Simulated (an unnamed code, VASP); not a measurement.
# Al2GaP3O12 (C2): VASP beside the unnamed code, part 4 of 4

Wanted: the spread between two codes on one cell, functional and k mesh. Of the first pair: The structure shown is the end of the unnamed-code relaxation below.

VASP 6.6.1 and the unnamed code.

So far. Step 3 (VASP: single point, PBEsol, relaxed atoms in a fixed …): The run ends at a pressure of -0.19 GPa, with forces up to 0.043 eV/Å. Step 6 (VASP: single point, PBEsol, start cell, pair 2): The run ends at a pressure of -2.87 GPa, with forces up to 8.9 eV/Å.

## (9) VASP: single point, PBEsol, start cell, pair 3

Level of this step: PBEsol; plane waves and PAW (Al, Ga_d, P, O) (VASP).

The same cell, functional and mesh now go to VASP, with its own data sets.

Contents of INCAR:

```
SYSTEM = Al8Ga3P13O48
PREC = Accurate
ENCUT = 520
EDIFF = 1E-06
NELM = 120
ISMEAR = 0
SIGMA = 0.01
LREAL = Auto
ALGO = Normal
GGA = PS
NBANDS = 264
LORBIT = 11
LWAVE = .FALSE.
LCHARG = .FALSE.
ISIF = 2
ISYM = 0
LASPH = .TRUE.
GGA_COMPAT = .FALSE.
EFERMI = MIDGAP
NCORE = 2
```

Contents of POSCAR:

```
Al8Ga3P13O48
1.0
    8.5754128112     -4.9779479945     -0.0427180058
    8.5754128112      4.9779479945     -0.0427180058
   -0.0838676572      0.0000000000     11.0343038487
Al Ga P O
8 3 13 48
Direct
    0.2650283017      0.5043027982      0.1643633631
    0.0018280324      0.2260184019      0.8344483958
    0.2660927912      0.9981460397      0.1651156962
    0.9943725222      0.7361305727      0.8333438848
    0.7637109802      0.5050381291      0.1688775710
    0.5025726044      0.2300494680      0.8288022769
    0.7726175916      0.0023680834      0.1672384478
    0.4972078870      0.7307681816      0.8364811061
    0.2316915774      0.2706023897      0.5032705346
    0.2290078431      0.7681850308      0.5028582833
    0.7363854446      0.7626990983      0.5032427943
    0.2370533691      0.2686344544      0.0010473679
    0.2688165953      0.9970200636      0.6685901633
    0.4975728628      0.2358869228      0.3355338941
    0.2290722891      0.7687386341      0.0018549872
    0.2684390568      0.4987259142      0.6639427243
    0.4994409700      0.7273736445      0.3353707787
    0.7386855044      0.2640537881      0.5019619814
    0.7372505643      0.2613446282      0.9970430391
    0.7729768624      0.0024965351      0.6677724103
    0.9963192166      0.2303148300      0.3287240781
    0.7400669158      0.7623881615      0.9994338460
    0.7690379977      0.4968186010      0.6681227897
    0.0035812099      0.7289274768      0.3320849567
    0.2110727384      0.4467483625      0.5591606766
    0.4414597280      0.3559254877      0.2354947572
    0.3512665799      0.2116401715      0.8969580129
    0.0500693318      0.2869721683      0.4428763072
    0.1447472722      0.0557364990      0.7696184901
    0.2909104233      0.1502996735      0.0998444153
    0.2055931328      0.4201455952      0.0473711181
    0.4187332631      0.3647855319      0.7152830363
    0.3719569609      0.1972636936      0.3751993808
    0.0837890422      0.2875344412      0.9508809384
    0.1320980335      0.0798174552      0.2882254876
    0.3014034831      0.1358242121      0.6251632717
    0.2021206041      0.9559452733      0.5563164971
    0.4451039572      0.8515200150      0.2340094333
    0.3560334645      0.7064734454      0.9016868950
    0.0523324452      0.7946134019      0.4431656863
    0.1511237170      0.5556876060      0.7696992657
    0.2913482331      0.6504530293      0.1050537386
    0.2055030469      0.9264509162      0.0479865176
    0.4209080637      0.8658062431      0.7122453738
    0.3651432053      0.7032282961      0.3756711576
    0.0814762751      0.7928029108      0.9467407828
    0.1305877677      0.5775850048      0.2877851446
    0.2990572736      0.6378611345      0.6270369550
    0.7103727593      0.4478557540      0.5532124451
    0.9388506304      0.3579600700      0.2350261695
    0.8582789238      0.2004032281      0.8984928208
    0.5502854280      0.2872864972      0.4449989297
    0.6452937962      0.0644572742      0.7660214243
    0.7911295697      0.1466991732      0.0985793203
    0.7082996612      0.4176720770      0.0531011539
    0.9256369161      0.3643504175      0.7139451473
    0.8641714780      0.2024476104      0.3686641129
    0.5746112493      0.2899833260      0.9480698465
    0.6353096462      0.0755410421      0.2805384160
    0.8027323651      0.1357824485      0.6272615451
    0.7121041611      0.9518967425      0.5558360441
    0.9422122634      0.8566207705      0.2289421784
    0.8559870653      0.7079644261      0.9010345397
    0.5470371496      0.7904233805      0.4398139396
    0.6490773890      0.5543260978      0.7695776837
    0.7969132800      0.6402497309      0.1008624335
    0.7141434096      0.9195989509      0.0510944073
    0.9151952202      0.8716849223      0.7162459059
    0.8728098704      0.6992905807      0.3723765498
    0.5746982106      0.7972244405      0.9493657183
    0.6340438871      0.5736852815      0.2820179528
    0.7955275642      0.6345841391      0.6302694411
```

Contents of KPOINTS:

```
Points of the shifted mesh
1
Reciprocal
 0.2500000000  0.2500000000  0.2500000000 1
```

Potentials, in the order of the species: Al, Ga_d, P and O (PBE family, release 64).

Run with:

```bash
$ mpirun -np 8 vasp_std
```

Numbers of over 12 decimals in the logs are rounded to 6 here.

The log of the run:

```text
[... set-up lines as in an earlier step ...]
 entering main loop
       N       E                     dE             d eps       ncg     rms          rms(c)
DAV:   1     0.478964983355E+04    0.47896E+04   -0.18744E+05   528   0.166E+03
DAV:   2     0.941372612732E+02   -0.46955E+04   -0.44054E+04   640   0.436E+02
DAV:   3    -0.562271995470E+03   -0.65641E+03   -0.64090E+03   640   0.188E+02
DAV:   4    -0.607199854204E+03   -0.44928E+02   -0.44654E+02   792   0.497E+01
[...]
DAV:  16    -0.541106415623E+03    0.50561E-05   -0.16111E-05   704   0.227E-02    0.746E-03
DAV:  17    -0.541106413211E+03    0.24116E-05   -0.11246E-05   728   0.154E-02    0.662E-03
DAV:  18    -0.541106413160E+03    0.51426E-07   -0.53323E-06   616   0.765E-03
   1 F= -.54110641E+03 E0= -.54110641E+03  d E =0.000000E+00
```

Parts of OUTCAR (step 9):

```text
  Total        8.2234467      8.9963327     17.6918589     -0.8918625     -0.2514200      3.2674689
  in kB       13.9862273     15.3007320     30.0898600     -1.5168569     -0.4276086      5.5572274
  external PRESSURE =      19.7922731 kB  Pullay stress =       0.0000000 kB

 POSITION                                       TOTAL-FORCE (eV/Angst)
 -----------------------------------------------------------------------------------
      6.58355      1.19110      1.78077        -0.512978     -1.113802      0.891917
      1.88389      1.11601      9.19782         1.281700      0.196841      0.044013
     10.82752      3.64412      1.76793         1.767932     -0.252261      1.346029
     14.76989     -1.28551      9.12145         0.364349     -1.791959     -0.892672
     10.86588     -1.28766      1.80925        -0.372492     -1.733484     -0.781411
      6.21303     -1.35661      9.11396        -0.971427      1.021685      0.854250
      6.63180     -3.83426      1.81225        -0.781770      0.277025      0.162713
     10.46025      1.16265      9.17753         0.655525     -0.623380     -0.997719
      4.26517      0.19370      5.53178        -1.517417     -0.767534     -1.747527
      8.50917      2.68400      5.50609         1.350143     -0.168784     -0.375074
     12.81306      0.13099      5.48890         0.296419      0.818606     -1.087132
      4.33639      0.15721     -0.01004        -2.934566     -1.190022     -2.227393
     10.79900      3.62496      7.32335         2.132716      2.644571     -1.556821
      6.26158     -1.30266      3.67105        -2.600208     -2.606599     -2.243690
[...]
-----------------------------------------------------------------------------------
    total drift:                                0.014370     -0.006536      0.002365

  FREE ENERGIE OF THE ION-ELECTRON SYSTEM (eV)
  ---------------------------------------------------
  free  energy   TOTEN  =      -541.1064131596 eV

  energy  without entropy=     -541.1064131596  energy(sigma->0) =     -541.10641316

[... 2 parts as in an earlier step ...]

[... 1 further part left out ...]
[key lines of the parts left out:]
E-fermi :   4.9978
```

The run ends at a pressure of 1.98 GPa, with forces up to 4.7 eV/Å.

## (10) Comparison

Forces on 7 of the 72 atoms, those with the largest forces and the largest differences (eV/Å; atoms numbered as in POSCAR):

| atom | unnamed code x, y, z | VASP x, y, z |
| --- | --- | --- |
| P12 | -3.001, -1.265, -2.280 | -2.935, -1.190, -2.227 |
| P14 | -2.625, -2.609, -2.250 | -2.600, -2.607, -2.244 |
| P16 | 2.950, 0.723, 2.775 | 2.907, 0.696, 2.729 |
| P20 | -1.381, 3.595, -1.344 | -1.366, 3.464, -1.275 |
| P22 | -1.484, 3.466, 2.249 | -1.450, 3.400, 2.176 |
| O31 | 3.607, 2.530, 2.098 | 3.515, 2.419, 2.068 |
| O68 | 0.393, -3.533, 1.490 | 0.368, -3.406, 1.460 |

The forces differ by 33 meV/Å r.m.s., which is 2.6 % of the r.m.s. force of 1.275 eV/Å (both taken over all components).

## (11) Summary of results

| Item | Value |
| --- | --- |
| r.m.s. force difference (single point, PBEsol, relaxed atoms in a fixed cell, pair 1) | 17 meV/Å |
| r.m.s. force difference (single point, PBEsol, start cell, pair 2) | 2.4 % of the r.m.s. force |
| r.m.s. force difference (single point, PBEsol, start cell, pair 3) | 2.6 % of the r.m.s. force |

**Reading.** The r.m.s. force difference is 17 meV/Å (single point, PBEsol, relaxed atoms in a fixed cell, pair 1), beyond the 12 meV/Å picked in this series as the mark of a large difference. What causes the difference of the single point, PBEsol, relaxed atoms in a fixed cell, pair 1 pair stays open here. 3 further pairs of this series are not shown here. Such differences can come from data sets, numerical settings and the points named under the comparisons, not from the functional's error against experiment.

[Lines on the potential files, build, host, timing and source positions are cut from VASP's logs without a mark.]

[Logs are printed without paths, hosts, clocks, repeated set-up lines and the standing remarks that a program may print on its own settings, such as how far it seeks lower states.]

[Hosts, paths, dates, database ids (printed as entryN), source tags and the programs' standing remarks are cut or masked in the printed files.]

[VASP runs that did not converge can be left out without a line of their own.]
